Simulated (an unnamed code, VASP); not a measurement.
## Cross-check of Ti5Te4 (I4/m (measured, COD) Ti5Te4, size series) between VASP and the unnamed code

One calculation is typed for both programs; each brings its own data sets and cutoff. How far apart do they land? The cell is taken from a series of runs on this material, whose earlier steps may have relaxed, scaled, displaced or heated it; both programs get it as it stands.

Calculated with the unnamed code; plane waves, with VASP 6.6.1 beside it; single point at PBE.

### 1. Set-up

The cell holds 72 atoms: 40 Ti and 32 Te. Its edges and angles: a = 10.164 Å, b = 10.164 Å, c = 15.088 Å, α = 90.0°, β = 90.0°, γ = 90.0°. It derives from Ti5Te4 (I4/m (measured, COD)), repeated 1×1×4. As first built, before any earlier steps moved the atoms (in the runner's words): I4/m (measured, COD) Ti5Te4 (cell 10.16, 10.16, 3.772, 90, 90, 90), 1 x 1 x 4 conventional cells; every coordinate displaced by a Gaussian of 0.05 A.

### 2. VASP: single point, PBE

With cell and atoms fixed, the geometry can't cause a difference; cores, projectors, grids and the points listed under the comparison can.

Lines of VASP's logs that name or quote its potential files are left out.

INCAR reads:

```
SYSTEM = Ti5Te4
PREC = Accurate
ENCUT = 400
EDIFF = 1E-05
NELM = 100
ISMEAR = 0
SIGMA = 0.05
LREAL = Auto
ALGO = Fast
GGA = PE
LORBIT = 11
LWAVE = .FALSE.
LCHARG = .FALSE.
NCORE = 8
ISIF = 2
```

POSCAR reads:

```
Ti5Te4
1.0
   10.1640000000      0.0000000000      0.0000000000
    0.0000000000     10.1640000000      0.0000000000
    0.0000000000      0.0000000000     15.0880000000
Ti Te
40 32
Direct
    0.9994360000      0.0007750000      0.9998830000
    0.5095100000      0.5028710000      0.1270400000
    0.3176260000      0.6221600000      0.9983310000
    0.6805390000      0.3774530000      0.9935780000
    0.3793180000      0.3159140000      0.9978870000
    0.6160850000      0.6824020000      0.0052500000
    0.8095720000      0.1222490000      0.1163830000
    0.1909300000      0.8818660000      0.1255390000
    0.8777730000      0.8122390000      0.1248170000
    0.1239450000      0.1779000000      0.1270280000
    0.0002630000      0.9957250000      0.2479450000
    0.5051280000      0.5091160000      0.3776410000
    0.3138320000      0.6244920000      0.2512620000
    0.6927580000      0.3761230000      0.2519510000
    0.3809690000      0.3047590000      0.2494560000
    0.6299050000      0.6821000000      0.2531490000
    0.8151230000      0.1215700000      0.3728880000
    0.1867500000      0.8740500000      0.3720400000
    0.8865140000      0.8130480000      0.3795970000
    0.1188900000      0.1841680000      0.3756030000
    0.0009200000      0.0049210000      0.5004470000
    0.4911760000      0.4996860000      0.6223220000
    0.3142190000      0.6243610000      0.4950410000
    0.6884030000      0.3775970000      0.4953200000
    0.3747440000      0.3083610000      0.5045120000
    0.6280370000      0.6833300000      0.5053910000
    0.8187800000      0.1238110000      0.6264760000
    0.1897940000      0.8768440000      0.6275830000
    0.8780520000      0.8153430000      0.6272250000
    0.1180610000      0.1751490000      0.6266150000
    0.0054390000      0.0003620000      0.7465380000
    0.5040010000      0.4962690000      0.8730420000
    0.3020840000      0.6327590000      0.7480750000
    0.6822720000      0.3780060000      0.7483900000
    0.3789340000      0.3091750000      0.7514950000
    0.6297650000      0.6900390000      0.7557210000
    0.8122950000      0.1249300000      0.8776150000
    0.1845010000      0.8719810000      0.8744720000
    0.8737110000      0.8110570000      0.8701650000
    0.1199590000      0.1775420000      0.8731800000
    0.0617390000      0.7187540000      0.9993910000
    0.9453170000      0.2797720000      0.9976400000
    0.2776410000      0.0515320000      0.0055410000
    0.7187140000      0.9351550000      0.0010310000
    0.5596070000      0.2174020000      0.1155910000
    0.4344550000      0.7880140000      0.1224630000
    0.7798140000      0.5592090000      0.1267730000
    0.2209000000      0.4439480000      0.1278520000
    0.0580270000      0.7273650000      0.2463160000
    0.9427850000      0.2830120000      0.2468340000
    0.2798240000      0.0573610000      0.2476660000
    0.7187520000      0.9343800000      0.2447060000
    0.5637460000      0.2270950000      0.3699550000
    0.4395430000      0.7764840000      0.3782560000
    0.7792070000      0.5634510000      0.3730950000
    0.2264770000      0.4385510000      0.3765320000
    0.0554500000      0.7175160000      0.4936150000
    0.9438660000      0.2808080000      0.4980560000
    0.2819770000      0.0597320000      0.4951670000
    0.7203280000      0.9343640000      0.4984290000
    0.5581910000      0.2170670000      0.6225740000
    0.4431950000      0.7812350000      0.6248940000
    0.7849780000      0.5594070000      0.6211320000
    0.2214670000      0.4418740000      0.6314750000
    0.0584800000      0.7147790000      0.7453720000
    0.9364470000      0.2802180000      0.7452460000
    0.2820070000      0.0661520000      0.7524370000
    0.7183640000      0.9393750000      0.7530300000
    0.5622180000      0.2137740000      0.8760200000
    0.4473020000      0.7783010000      0.8737070000
    0.7748890000      0.5624330000      0.8722600000
    0.2221190000      0.4394620000      0.8722480000
```

KPOINTS reads:

```
Automatic mesh
0
Gamma
1 1 1
0 0 0
```

Potentials, in the order of the species: Ti_sv and Te (PBE family, release 64).

Command:

```sh
mpirun -np 8 vasp_gam
```

Output:

```text
[banner, memory and clock lines left out]
running    8 mpi-ranks, on    1 nodes
[...]
|                                                                             |
|           W    W    AA    RRRRR   N    N  II  N    N   GGGG   !!!           |
|           W    W   A  A   R    R  NN   N  II  NN   N  G    G  !!!           |
|           W    W  A    A  R    R  N N  N  II  N N  N  G       !!!           |
|           W WW W  AAAAAA  RRRRR   N  N N  II  N  N N  G  GGG   !            |
|           WW  WW  A    A  R   R   N   NN  II  N   NN  G    G                |
|           W    W  A    A  R    R  N    N  II  N    N   GGGG   !!!           |
|                                                                             |
|     For optimal performance we recommend to set                             |
|       NCORE = 2 up to number-of-cores-per-socket                            |
|     NCORE specifies how many cores store one orbital (NPAR=cpu/NCORE).      |
|     This setting can greatly improve the performance of VASP for DFT.       |
[...]
DAV:   2     0.142235481558E+04   -0.86015E+04   -0.83980E+04   806   0.541E+02
DAV:   3    -0.197820696323E+03   -0.16202E+04   -0.15183E+04  1142   0.202E+02
DAV:   4    -0.477009615262E+03   -0.27919E+03   -0.27262E+03  1172   0.756E+01
[...]
RMM:  25    -0.461278096752E+03   -0.18126E-02   -0.21053E-02  1495   0.181E-01    0.106E-01
RMM:  26    -0.461279367580E+03   -0.12708E-02   -0.15825E-02  1482   0.158E-01    0.543E-02
RMM:  27    -0.461280499839E+03   -0.11323E-02   -0.12704E-02  1468   0.137E-01    0.539E-02
WARNING in EDDRMM: call to ZHEGV failed, returncode =   8  4     69
RMM:  28    -0.461281305359E+03   -0.80552E-03   -0.90427E-03  1487   0.122E-01    0.482E-02
RMM:  29    -0.461281910143E+03   -0.60478E-03   -0.69676E-03  1464   0.107E-01    0.441E-02
RMM:  30    -0.461282364465E+03   -0.45432E-03   -0.55033E-03  1451   0.931E-02    0.355E-02
RMM:  31    -0.461282730994E+03   -0.36653E-03   -0.43046E-03  1456   0.825E-02    0.255E-02
[...]
RMM:  48    -0.461284226034E+03   -0.10609E-04   -0.12945E-04   999   0.151E-02    0.154E-02
RMM:  49    -0.461284234530E+03   -0.84968E-05   -0.10674E-04   955   0.142E-02    0.152E-02
RMM:  50    -0.461284241412E+03   -0.68812E-05   -0.90263E-05   996   0.133E-02
   1 F= -.46128424E+03 E0= -.46119363E+03  d E =-.181214E+00
```

Parts of OUTCAR (step 2):

```text
  Total       10.0805563      6.2541212      1.8059318     -2.3150099     -3.0702206      2.2311580
  in kB       10.3617735      6.4285924      1.8563119     -2.3795917     -3.1558705      2.2934006
  external PRESSURE =       6.2155593 kB  Pullay stress =       0.0000000 kB

 POSITION                                       TOTAL-FORCE (eV/Angst)
 -----------------------------------------------------------------------------------
     10.15827      0.00788     15.08623        -0.201538     -0.303932     -0.115100
      5.17866      5.11118      1.91678        -1.073954     -0.329076      0.087906
      3.22835      6.32363     15.06282        -0.031154      0.013945      0.090535
      6.91700      3.83643     14.99110         0.766661      0.107270      0.386120
      3.85539      3.21095     15.05612        -0.284654     -0.061873      0.064980
      6.26189      6.93593      0.07921         0.371277      0.071411     -0.378642
      8.22849      1.24254      1.75599         0.433388      0.067496      0.537534
      1.94061      8.96329      1.89413        -0.691796     -0.731087      0.018227
      8.92168      8.25560      1.88324        -0.075223     -0.069388     -0.398138
      1.25978      1.80818      1.91660        -0.198523      0.706953     -0.267530
      0.00267     10.12055      3.74099        -0.164626      0.772001      0.068750
      5.13412      5.17466      5.69785        -0.320139     -0.978572     -0.075571
      3.18979      6.34734      3.79104         0.082093      0.152021     -0.006795
      7.04119      3.82291      3.80144        -0.413388      0.148775     -0.489304
[...]
-----------------------------------------------------------------------------------
    total drift:                               -0.023307     -0.017621     -0.000088

  FREE ENERGIE OF THE ION-ELECTRON SYSTEM (eV)
  ---------------------------------------------------
  free  energy   TOTEN  =      -461.2842414116 eV

  energy  without entropy=     -461.1030277937  energy(sigma->0) =     -461.19363460

[... 3 further parts left out ...]
[key lines of the parts left out:]
E-fermi :   8.8360
```

The run ends at a pressure of 0.62 GPa, with forces up to 1.5 eV/Å.

### 3. The unnamed code: single point, PBE

The unnamed code runs on its default PAW (the set named soft_2) files.

The same cell, functional, mesh and smearing now go to the unnamed code, which takes its cutoff from its data sets.

input.yaml reads:

```yaml
crystal:
  lattice:
    - [10.164, 0.0, 0.0]
    - [0.0, 10.164, 0.0]
    - [0.0, 0.0, 15.088]
  atoms:
    - { symbol: Ti, position: [0.9994359412128364, 0.0007747704834472818, 0.9998827656616648] }
    - { symbol: Ti, position: [0.5095103482863408, 0.5028711188344456, 0.1270396716320863] }
    - { symbol: Ti, position: [0.3176255152791258, 0.622159880861252, 0.9983306360603623] }
    - { symbol: Ti, position: [0.6805385493643782, 0.3774528678607057, 0.9935780025380436] }
    - { symbol: Ti, position: [0.37931761298217237, 0.31591420317000896, 0.9978869002599803] }
    - { symbol: Ti, position: [0.6160853658518696, 0.6824016943375587, 0.005250286172601638] }
    - { symbol: Ti, position: [0.8095720379557885, 0.12224944274044193, 0.1163834192294602] }
    - { symbol: Ti, position: [0.19093029895382882, 0.8818664763723185, 0.125539340129991] }
    - { symbol: Ti, position: [0.8777728750132404, 0.8122393088443728, 0.12481699264389369] }
    - { symbol: Ti, position: [0.1239453001553392, 0.177900309585997, 0.1270280319341296] }
    - { symbol: Te, position: [0.06173884912762196, 0.7187543999041918, 0.9993910190839279] }
    - { symbol: Te, position: [0.9453174508812274, 0.2797719991587789, 0.9976402219066101] }
    - { symbol: Te, position: [0.2776412112719409, 0.05153184686919614, 0.005540781954514099] }
    - { symbol: Te, position: [0.7187140795893232, 0.9351553580986798, 0.0010313314260534708] }
    - { symbol: Te, position: [0.559607306924477, 0.21740174074857457, 0.11559141852615801] }
    - { symbol: Te, position: [0.43445496397570543, 0.7880135210618149, 0.12246307629963728] }
    - { symbol: Te, position: [0.77981424164649, 0.5592093110280019, 0.12677303897853406] }
    - { symbol: Te, position: [0.22089963601977483, 0.44394777849528416, 0.1278523077002495] }
    - { symbol: Ti, position: [0.0002631838095124998, 0.9957251355380135, 0.24794512599032043] }
    - { symbol: Ti, position: [0.5051281394811816, 0.5091160496281211, 0.37764115188407804] }
    - { symbol: Ti, position: [0.3138320849863487, 0.6244916798005302, 0.2512617792476804] }
    - { symbol: Ti, position: [0.6927578081830181, 0.376123095752721, 0.25195082501628674] }
    - { symbol: Ti, position: [0.38096891709313746, 0.30475914970975676, 0.2494558883483119] }
    - { symbol: Ti, position: [0.6299054008494982, 0.6820997869429397, 0.2531493160056814] }
    - { symbol: Ti, position: [0.815122586481079, 0.12157011317740474, 0.37288782796747405] }
    - { symbol: Ti, position: [0.1867495332684307, 0.8740498662922689, 0.37203990003020776] }
    - { symbol: Ti, position: [0.8865135293892059, 0.8130484206749399, 0.3795969072314286] }
    - { symbol: Ti, position: [0.11888958366393103, 0.18416820612396514, 0.3756027553095928] }
    - { symbol: Te, position: [0.0580270082794989, 0.7273645947898391, 0.2463159379691303] }
    - { symbol: Te, position: [0.9427852532661364, 0.28301221448508285, 0.2468335042391576] }
    - { symbol: Te, position: [0.27982351060390354, 0.05736106423855125, 0.2476664782628721] }
    - { symbol: Te, position: [0.7187524037001616, 0.9343803713823379, 0.24470559655716514] }
    - { symbol: Te, position: [0.5637455963097395, 0.2270950772668921, 0.3699551791289911] }
    - { symbol: Te, position: [0.43954291007135954, 0.7764840085049681, 0.37825555404268824] }
    - { symbol: Te, position: [0.7792069640832672, 0.5634507574716667, 0.3730952493229264] }
    - { symbol: Te, position: [0.22647723278310858, 0.4385507064878106, 0.3765318315517924] }
    - { symbol: Ti, position: [0.0009199643416144398, 0.004921073866263552, 0.5004471875511872] }
    - { symbol: Ti, position: [0.49117643752833623, 0.49968607295126394, 0.622321719219266] }
    - { symbol: Ti, position: [0.31421918366686724, 0.6243609567775926, 0.49504136027789175] }
    - { symbol: Ti, position: [0.6884032793295933, 0.3775966324051639, 0.4953200009655657] }
    - { symbol: Ti, position: [0.3747438968699292, 0.30836083648912493, 0.5045115079675202] }
    - { symbol: Ti, position: [0.6280374614646113, 0.6833303736122047, 0.5053912639399621] }
    - { symbol: Ti, position: [0.8187798736074521, 0.1238114244911022, 0.6264762640082739] }
    - { symbol: Ti, position: [0.18979371898273206, 0.8768439073585143, 0.6275827338518039] }
    - { symbol: Ti, position: [0.8780517913270244, 0.8153428028121248, 0.6272253968082753] }
    - { symbol: Ti, position: [0.11806063855810515, 0.17514851644959578, 0.6266153974758396] }
    - { symbol: Te, position: [0.05544960977334273, 0.7175160289253245, 0.4936152460270512] }
    - { symbol: Te, position: [0.9438657561039624, 0.2808084147331204, 0.4980564858492851] }
    - { symbol: Te, position: [0.28197717387670285, 0.05973246149260109, 0.49516675099542756] }
    - { symbol: Te, position: [0.7203276677308459, 0.9343644589966291, 0.49842853866229897] }
    - { symbol: Te, position: [0.5581909880244732, 0.2170665312281048, 0.6225743247850596] }
    - { symbol: Te, position: [0.44319454656800567, 0.7812353454663822, 0.6248938261702057] }
    - { symbol: Te, position: [0.7849783699451014, 0.559406684851028, 0.621132234051973] }
    - { symbol: Te, position: [0.22146693182670332, 0.4418738484590887, 0.6314752632667117] }
    - { symbol: Ti, position: [0.005439485097739519, 0.00036210083589337, 0.7465383158865585] }
    - { symbol: Ti, position: [0.5040008563532238, 0.4962687640547171, 0.8730417199130666] }
    - { symbol: Ti, position: [0.30208384078514877, 0.6327585449612667, 0.7480752343061396] }
    - { symbol: Ti, position: [0.6822721755717508, 0.37800559440747666, 0.7483903188292522] }
    - { symbol: Ti, position: [0.3789336634818995, 0.30917535043970107, 0.751494553715092] }
    - { symbol: Ti, position: [0.6297651718641719, 0.6900385821323088, 0.7557208168897417] }
    - { symbol: Ti, position: [0.8122945417429459, 0.12493043839840638, 0.8776147138020979] }
    - { symbol: Ti, position: [0.18450113868658974, 0.8719805902263683, 0.8744724277162851] }
    - { symbol: Ti, position: [0.873710760914772, 0.8110573954314354, 0.8701650906857112] }
    - { symbol: Ti, position: [0.11995902947029619, 0.1775422089524219, 0.8731803109275714] }
    - { symbol: Te, position: [0.05848044795251398, 0.7147792344427691, 0.7453718239141512] }
    - { symbol: Te, position: [0.9364465576251253, 0.28021795383367804, 0.7452457557947063] }
    - { symbol: Te, position: [0.28200671841921304, 0.0661520874000916, 0.7524371046452752] }
    - { symbol: Te, position: [0.7183636753936063, 0.939374722364227, 0.7530301690620305] }
    - { symbol: Te, position: [0.5622184153992987, 0.21377368265375443, 0.876020424665682] }
    - { symbol: Te, position: [0.44730221345274856, 0.7783007935155924, 0.8737066219597386] }
    - { symbol: Te, position: [0.7748891629966893, 0.5624330250860232, 0.8722597055061753] }
    - { symbol: Te, position: [0.22211854022390692, 0.4394619774045588, 0.8722481513716455] }
kpoints:
  mp_grid:
    grid: [1, 1, 1]
hamiltonian:
  xc: pbe
scf:
  occupations:
    method: gaussian
    width: 0.05
output:
  forces: true
  stress: true
  eigenvalues: true
```

Command:

```sh
python relax_and_compare.py
```

This run, without the script's others, took 25 s on 4 threads of Intel Xeon Platinum 8259CL at 2.50GHz (Skylake/Cascade Lake), shared host.

### 4. Side by side

Known differences besides the potentials themselves: the data sets hold 992 valence electrons in the unnamed code (default PAW (the set named soft_2) files) and 672 in VASP; VASP leaves aspherical gradient terms in its spheres out (LASPH is not set), the unnamed code keeps them. Total energies have different zeros and are not compared.

Compared:

```
      quantity  unnamed  VASP  difference
pressure (GPa)    0.88  0.62       +0.26
```

Forces on 9 of the 72 atoms, those with the largest forces and the largest differences (eV/Å; atoms numbered as in POSCAR):

```
atom         unnamed x, y, z            VASP x, y, z
Ti16   -0.941, 0.579, -0.723   -0.940, 0.588, -0.726
Ti19   -0.996, 0.560, -1.036   -1.000, 0.555, -1.039
Ti36  -0.422, -0.348, -1.331  -0.428, -0.341, -1.335
Te43    0.513, 0.678, -1.173    0.520, 0.680, -1.173
Te46    0.940, -0.601, 0.598    0.946, -0.591, 0.597
Te57    0.749, -0.149, 1.117    0.755, -0.166, 1.126
Te59   -0.024, -0.515, 0.450   -0.009, -0.528, 0.450
Te61    0.207, -0.020, 0.120    0.196, -0.033, 0.118
Te67   0.223, -1.274, -0.193   0.231, -1.275, -0.194
```

The forces differ by 5.5 meV/Å r.m.s., which is 1.2 % of the r.m.s. force of 0.47 eV/Å (both taken over all components).

### 5. Summary of results

| Quantity | Value |
| --- | --- |
| r.m.s. force difference (single point, PBE) | 1.2 % of the r.m.s. force |

What this shows: The r.m.s. force difference is 1.2 % of the r.m.s. force (single point, PBE), within the 3 % picked in this series as the mark of a large difference. How closely two codes agree says nothing of how well the functional describes the real material.

[Lines on the potential files, build, host, timing and source positions are cut from VASP's logs without a mark.]

[Logs are printed without paths, hosts, clocks, repeated set-up lines and the standing remarks that a program may print on its own settings, such as how far it seeks lower states.]

[Hosts, paths, dates, database ids (printed as entryN), source tags and the programs' standing remarks are cut or masked in the printed files.]
